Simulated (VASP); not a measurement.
# HfRu3 (Pm-3m) in VASP: single point with r2SCAN

Aim: the single point of HfRu3 with r2SCAN.

Program: VASP 6.6.1. These are calculated values, not measurements. Logs are shortened: lines on timing, memory, paths and dates and some standing lists are left out, and cuts for length are marked.

## 1. The cell of the first run

The structure is cubic, space group Pm-3m (No. 221). Conventional cell: a = 3.923 Å, b = 3.923 Å, c = 3.923 Å, α = 90.00°, β = 90.00°, γ = 90.00°. Hf (site symmetry m-3m) has 12 Ru at 2.77 Å within 3.7 Å. Within 3.7 Å of Ru (site symmetry 4/mmm) lie 4 Hf at 2.77 Å and 8 Ru at 2.77 Å.

## 2. Single point, r2SCAN

POSCAR

```
HfRu3
1.0
    3.9230383157      0.0000000000      0.0000000000
    0.0000000000      3.9230383157      0.0000000000
    0.0000000000      0.0000000000      3.9230383157
Hf Ru
1 3
Direct
    0.0000000000      0.0000000000      0.0000000000
    0.5000000000      0.5000000000      0.0000000000
    0.5000000000      0.0000000000      0.5000000000
    0.0000000000      0.5000000000      0.5000000000
```

INCAR.step1

```
PREC = Accurate ; ENCUT = 520
ISMEAR = -1 ; SIGMA = 0.05
LREAL = F ; LASPH = T
NELM = 100 ; NBANDS = 34
GGA = PE ; ALGO = Normal
EDIFF = 1E-4 ; LWAVE = T
LCHARG = F
```

INCAR.step2

```
PREC = Accurate ; ENCUT = 520
EDIFF = 1E-7 ; ISMEAR = -1
SIGMA = 0.05 ; LREAL = F
LASPH = T ; NELM = 100
ALGO = Normal ; ISIF = 2
LWAVE = F ; LCHARG = F
METAGGA = R2SCAN ; LMIXTAU = T
NBANDS = 34 ; ISTART = 1
```

KPOINTS

```
Automatic mesh
0
Gamma
  12 12 12
```

Potentials or basis: VASP PAW PBE potentials, release 64 (Hf_pv, Ru_pv).

On the command line:

```console
cat potpaw_PBE.64/Hf_pv/POTCAR potpaw_PBE.64/Ru_pv/POTCAR > POTCAR
cp INCAR.step1 INCAR
mpirun -np 1 vasp_std > vasp.out
cp INCAR.step2 INCAR
mpirun -np 1 vasp_std > vasp.out
```

OUTCAR:

```text
PREC = Accurate
   ENCUT = 520
   EDIFF = 1E-7
   ISMEAR = -1
   LREAL = F
   LASPH = T
   NELM = 100
   ISIF = 2
   METAGGA = R2SCAN
   ISTART = 1

 ion  position               nearest neighbor table
   1  0.000  0.000  0.000-   2 2.77   3 2.77   4 2.77   3 2.77   4 2.77   2 2.77   4 2.77   4 2.77
                             2 2.77   3 2.77   3 2.77   2 2.77
   2  0.500  0.500  0.000-   1 2.77   3 2.77   4 2.77   3 2.77   4 2.77   1 2.77   3 2.77   3 2.77
                             1 2.77   4 2.77   4 2.77   1 2.77
   3  0.500  0.000  0.500-   1 2.77   2 2.77   4 2.77   1 2.77   2 2.77   2 2.77   4 2.77   2 2.77
                             1 2.77   4 2.77   1 2.77   4 2.77
   4  0.000  0.500  0.500-   1 2.77   2 2.77   3 2.77   1 2.77   2 2.77   1 2.77   3 2.77   1 2.77
                             2 2.77   3 2.77   2 2.77   3 2.77

  LATTYP: Found a simple cubic cell.
 ALAT       =     3.9230383157

  Lattice vectors:

 A1 = (   3.9230383157,   0.0000000000,   0.0000000000)
 A2 = (   0.0000000000,   3.9230383157,   0.0000000000)
 A3 = (   0.0000000000,   0.0000000000,   3.9230383157)

Analysis of symmetry for initial positions (statically):
=====================================================================
 Subroutine PRICEL returns:
 Original cell was already a primitive cell.

 Routine SETGRP: Setting up the symmetry group for a
 simple cubic supercell.

 Subroutine GETGRP returns: Found 48 space group operations
 (whereof 48 operations were pure point group operations)
 out of a pool of 48 trial point group operations.

The static configuration has the point symmetry O_h .

Analysis of symmetry for dynamics (positions and initial velocities):
=====================================================================
 Subroutine PRICEL returns:
 Original cell was already a primitive cell.

 Routine SETGRP: Setting up the symmetry group for a
 simple cubic supercell.

 Subroutine GETGRP returns: Found 48 space group operations
 (whereof 48 operations were pure point group operations)
 out of a pool of 48 trial point group operations.

The dynamic configuration has the point symmetry O_h .

 Subroutine INISYM returns: Found 48 space group operations
 (whereof 48 operations are pure point group operations),
 and found     1 'primitive' translations

----------------------------------------------------------------------------------------

                                     Primitive cell

  volume of cell :      60.3765

  direct lattice vectors                    reciprocal lattice vectors
     3.923038316  0.000000000  0.000000000     0.254904469  0.000000000  0.000000000
     0.000000000  3.923038316  0.000000000     0.000000000  0.254904469  0.000000000
     0.000000000  0.000000000  3.923038316     0.000000000  0.000000000  0.254904469

  length of vectors
     3.923038316  3.923038316  3.923038316     0.254904469  0.254904469  0.254904469

  position of ions in fractional coordinates (direct lattice)
     0.000000000  0.000000000  0.000000000
     0.500000000  0.500000000  0.000000000
     0.500000000  0.000000000  0.500000000
     0.000000000  0.500000000  0.500000000

  ion indices of the primitive-cell ions
   primitive index   ion index
                 1           1
                 2           2
                 3           3
                 4           4

----------------------------------------------------------------------------------------

 KPOINTS: Automatic mesh

Automatic generation of k-mesh.
 Grid dimensions read from file:
 generate k-points for:   12   12   12

 Generating k-lattice:

  Cartesian coordinates                     Fractional coordinates (reciprocal lattice)
     0.021242039  0.000000000  0.000000000     0.083333333  0.000000000  0.000000000
     0.000000000  0.021242039  0.000000000     0.000000000  0.083333333  0.000000000
     0.000000000  0.000000000  0.021242039     0.000000000  0.000000000  0.083333333

  Length of vectors
     0.021242039  0.021242039  0.021242039

  Shift w.r.t. Gamma in fractional coordinates (k-lattice)
     0.000000000  0.000000000  0.000000000

 Subroutine IBZKPT returns following result:
 ===========================================

 Found     84 irreducible k-points:

 Following reciprocal coordinates:
            Coordinates               Weight
  0.000000  0.000000  0.000000      1.000000
  0.083333  0.000000  0.000000      6.000000
  0.166667  0.000000  0.000000      6.000000
  0.250000  0.000000  0.000000      6.000000
  0.333333  0.000000  0.000000      6.000000
  0.416667  0.000000  0.000000      6.000000
[... 16 lines left out ...]
  0.333333  0.333333  0.000000     12.000000
  0.416667  0.333333  0.000000     24.000000
 [... further k-points ...]
   k-points           NKPTS =     84   k-points in BZ     NKDIM =     84   number of bands    NBANDS=     34
   number of dos      NEDOS =    301   number of ions     NIONS =      4
   total plane-waves  NPLWV =  27000
   dimension x,y,z NGX =    30 NGY =   30 NGZ =   30
   dimension x,y,z NGXF=    60 NGYF=   60 NGZF=   60
   ions per type =               1   3
   NGX,Y,Z   is equivalent  to a cutoff of  12.71, 12.71, 12.71 a.u.
   NGXF,Y,Z  is equivalent  to a cutoff of  25.43, 25.43, 25.43 a.u.
 SYSTEM =  unknown system
   PREC   = accura    normal or accurate (medium, high low for compatibility)
   ISTART =      1    job   : 0-new  1-cont  2-samecut
   ICHARG =      0    charge: 1-file 2-atom 10-const
   ISPIN  =      1    spin polarized calculation?
   LNONCOLLINEAR =      F non collinear calculations
   LSORBIT =      F    spin-orbit coupling
   LASPH  =      T    aspherical Exc in radial PAW
   ENCUT  =  520.0 eV  38.22 Ry    6.18 a.u.   7.29  7.29  7.29*2*pi/ulx,y,z
   NELM   =    100;   NELMIN=  2; NELMDL=  0     # of ELM steps
   EDIFF  = 0.1E-06   stopping-criterion for ELM
   LREAL  =      F    real-space projection
   EDIFFG = 0.1E-05   stopping-criterion for IOM
   NSW    =      0    number of steps for IOM
   IBRION =     -1    ionic relax: 0-MD 1-quasi-New 2-CG
   NFREE  =      0    steps in history (QN), initial steepest desc. (CG)
   ISIF   =      2    stress and relaxation
   ISYM   =      2    0-nonsym 1-usesym 2-fastsym
   POTIM  = 0.5000    time-step for ionic-motion
   TEBEG  =    0.0;   TEEND  =   0.0 temperature during run
   PSTRESS=    0.0 pullay stress
   NELECT =      52.0000    total number of electrons
   NUPDOWN=      -1.0000    fix difference up-down
   EMIN   =  10.00;   EMAX   =-10.00  energy-range for DOS
   EFERMI =   0.00;   METHOD = LEGACY
   ISMEAR =    -1;   SIGMA  =   0.05  broadening in eV -4-tet -1-fermi 0-gaus
   EFERMI_NEDOS =   21; number of points for ismear=-14 and -15
   IALGO  =     38    algorithm
   IMIX   =      4    mixing-type and parameters
     AMIX     =   0.40;   BMIX     =  1.00
     AMIX_MAG =   1.60;   BMIX_MAG =  1.00
  volume/ion in A,a.u.               =      15.09       101.86
  Fermi-wavevector in a.u.,A,eV,Ry     =   1.557591  2.943420 33.008950  2.426089
  Thomas-Fermi vector in A             =   2.661219
   LORBIT       =      0    0 simple, 1 ext, 2 COOP (PROOUT), +10 PAW based schemes
   METAGGA = R2SCAN    functional components
   LHFCALC =     F    Hartree Fock is set to
   AEXX    =    0.0000 exact exchange contribution
   IVDW    =     0    specifies the selected vdW correction
   LEPSILON=     F    determine dielectric tensor
   LRPA    =     F    only Hartree local field effects (RPA)
 non-spin polarized calculation
  energy-cutoff  :      520.00
  volume of cell :       60.38
 maximum number of plane-waves:      1647
 NGX is ok and might be reduce to    30
   NGX = 15   NGY = 15   NGZ = 15

 number of electron      51.9999969 magnetization

 Free energy of the ion-electron system (eV)
  ---------------------------------------------------
  ext. energy  EPLUGINS =         0.00000000
  ---------------------------------------------------
  free energy    TOTEN  =      -122.35118896 eV

  energy without entropy =     -122.31469111  energy(sigma->0) =     -122.33294004

 E-fermi :   9.8848     XC(G=0): -14.5474

 val. band max:        9.8743444888   @ k =   0.2500   0.2500   0.1667
 cond. band min:       9.8863013837   @ k =   0.2500   0.0833   0.0000
 fundamental gap:      0.0119568949
 Fermi energy:         9.8847868630

 k-point     1 :       0.0000    0.0000    0.0000
  band No.  band energies     occupation
      1     -34.0080      2.00000
      2     -34.0080      2.00000
      3     -34.0080      2.00000
      4     -33.6193      2.00000
      5     -33.6193      2.00000
      6     -33.6193      2.00000
[... 26 lines left out ...]
     33      15.1531      0.00000
     34      16.8158      0.00000

 k-point     2 :       0.0833    0.0000    0.0000
  band No.  band energies     occupation
      1     -34.0024      2.00000
      2     -34.0024      2.00000
      3     -33.9990      2.00000
      4     -33.6211      2.00000
      5     -33.6211      2.00000
      6     -33.6201      2.00000
[... 26 lines left out ...]
     33      15.2125      0.00000
     34      16.7962      0.00000

 k-point     3 :       0.1667    0.0000    0.0000
  band No.  band energies     occupation
      1     -33.9864      2.00000
      2     -33.9864      2.00000
      3     -33.9723      2.00000
      4     -33.6269      2.00000
      5     -33.6269      2.00000
      6     -33.6221      2.00000
[... 26 lines left out ...]
     33      15.0967      0.00000
     34      16.7427      0.00000
[... 704 lines left out ...]
 k-point    23 :       0.3333    0.3333    0.0000
  band No.  band energies     occupation
      1     -33.9782      2.00000
      2     -33.8515      2.00000
      3     -33.8365      2.00000
      4     -33.7479      2.00000
      5     -33.6574      2.00000
      6     -33.6436      2.00000
[... 26 lines left out ...]
     33      14.1379      0.00000
     34      14.9807      0.00000

 k-point    24 :       0.4167    0.3333    0.0000
  band No.  band energies     occupation
      1     -33.9717      2.00000
      2     -33.8735      2.00000
      3     -33.8209      2.00000
      4     -33.7175      2.00000
      5     -33.6652      2.00000
      6     -33.6648      2.00000
[... 26 lines left out ...]
     33      13.9701      0.00000
     34      14.6515      0.00000

 [... further k-points ...]

------------------------ aborting loop because EDIFF is reached ----------------------------------------

  FORCE on cell =-STRESS in cart. coord.  units (eV):
  Direction    XX          YY          ZZ          XY          YZ          ZX
  --------------------------------------------------------------------------------------
  -------------------------------------------------------------------------------------
  Total       -0.0755956     -0.0755956     -0.0755956     -0.0000000      0.0000000     -0.0000000
  in kB       -2.0060394     -2.0060394     -2.0060394     -0.0000000      0.0000000     -0.0000000
  external PRESSURE =      -2.0060394 kB  Pullay stress =       0.0000000 kB

 VOLUME and BASIS-vectors are now :
 -----------------------------------------------------------------------------
  energy-cutoff  :      520.00
  volume of cell :       60.38
      direct lattice vectors                 reciprocal lattice vectors
     3.923038316  0.000000000  0.000000000     0.254904469  0.000000000  0.000000000
     0.000000000  3.923038316  0.000000000     0.000000000  0.254904469  0.000000000
     0.000000000  0.000000000  3.923038316     0.000000000  0.000000000  0.254904469

 POSITION                                       TOTAL-FORCE (eV/Angst)
 -----------------------------------------------------------------------------------
      0.00000      0.00000      0.00000         0.000000      0.000000      0.000000
      1.96152      1.96152      0.00000         0.000000      0.000000      0.000000
      1.96152      0.00000      1.96152         0.000000      0.000000      0.000000
      0.00000      1.96152      1.96152         0.000000      0.000000      0.000000
 -----------------------------------------------------------------------------------
    total drift:                                0.000000      0.000000     -0.000000

  FREE ENERGIE OF THE ION-ELECTRON SYSTEM (eV)
  ---------------------------------------------------
  free  energy   TOTEN  =      -122.3511889648 eV

  energy  without entropy=     -122.3146911144  energy(sigma->0) =     -122.33294004
```

Run time: 5.6 min. Hardware: 1 thread of AMD EPYC 9R45 (Zen 5), shared host; peak memory 0.24 GiB.

Results:

- Free energy: -122.3512 eV
- Pressure: -0.2 GPa
- Band gap on the k mesh: zero (bands 26 and 27 overlap by 3.25 eV)

Caveat: the PAW data sets were made with another functional, which shifts forces and pressure a little; spin-orbit coupling is left out, which moves the levels of the heavy elements.
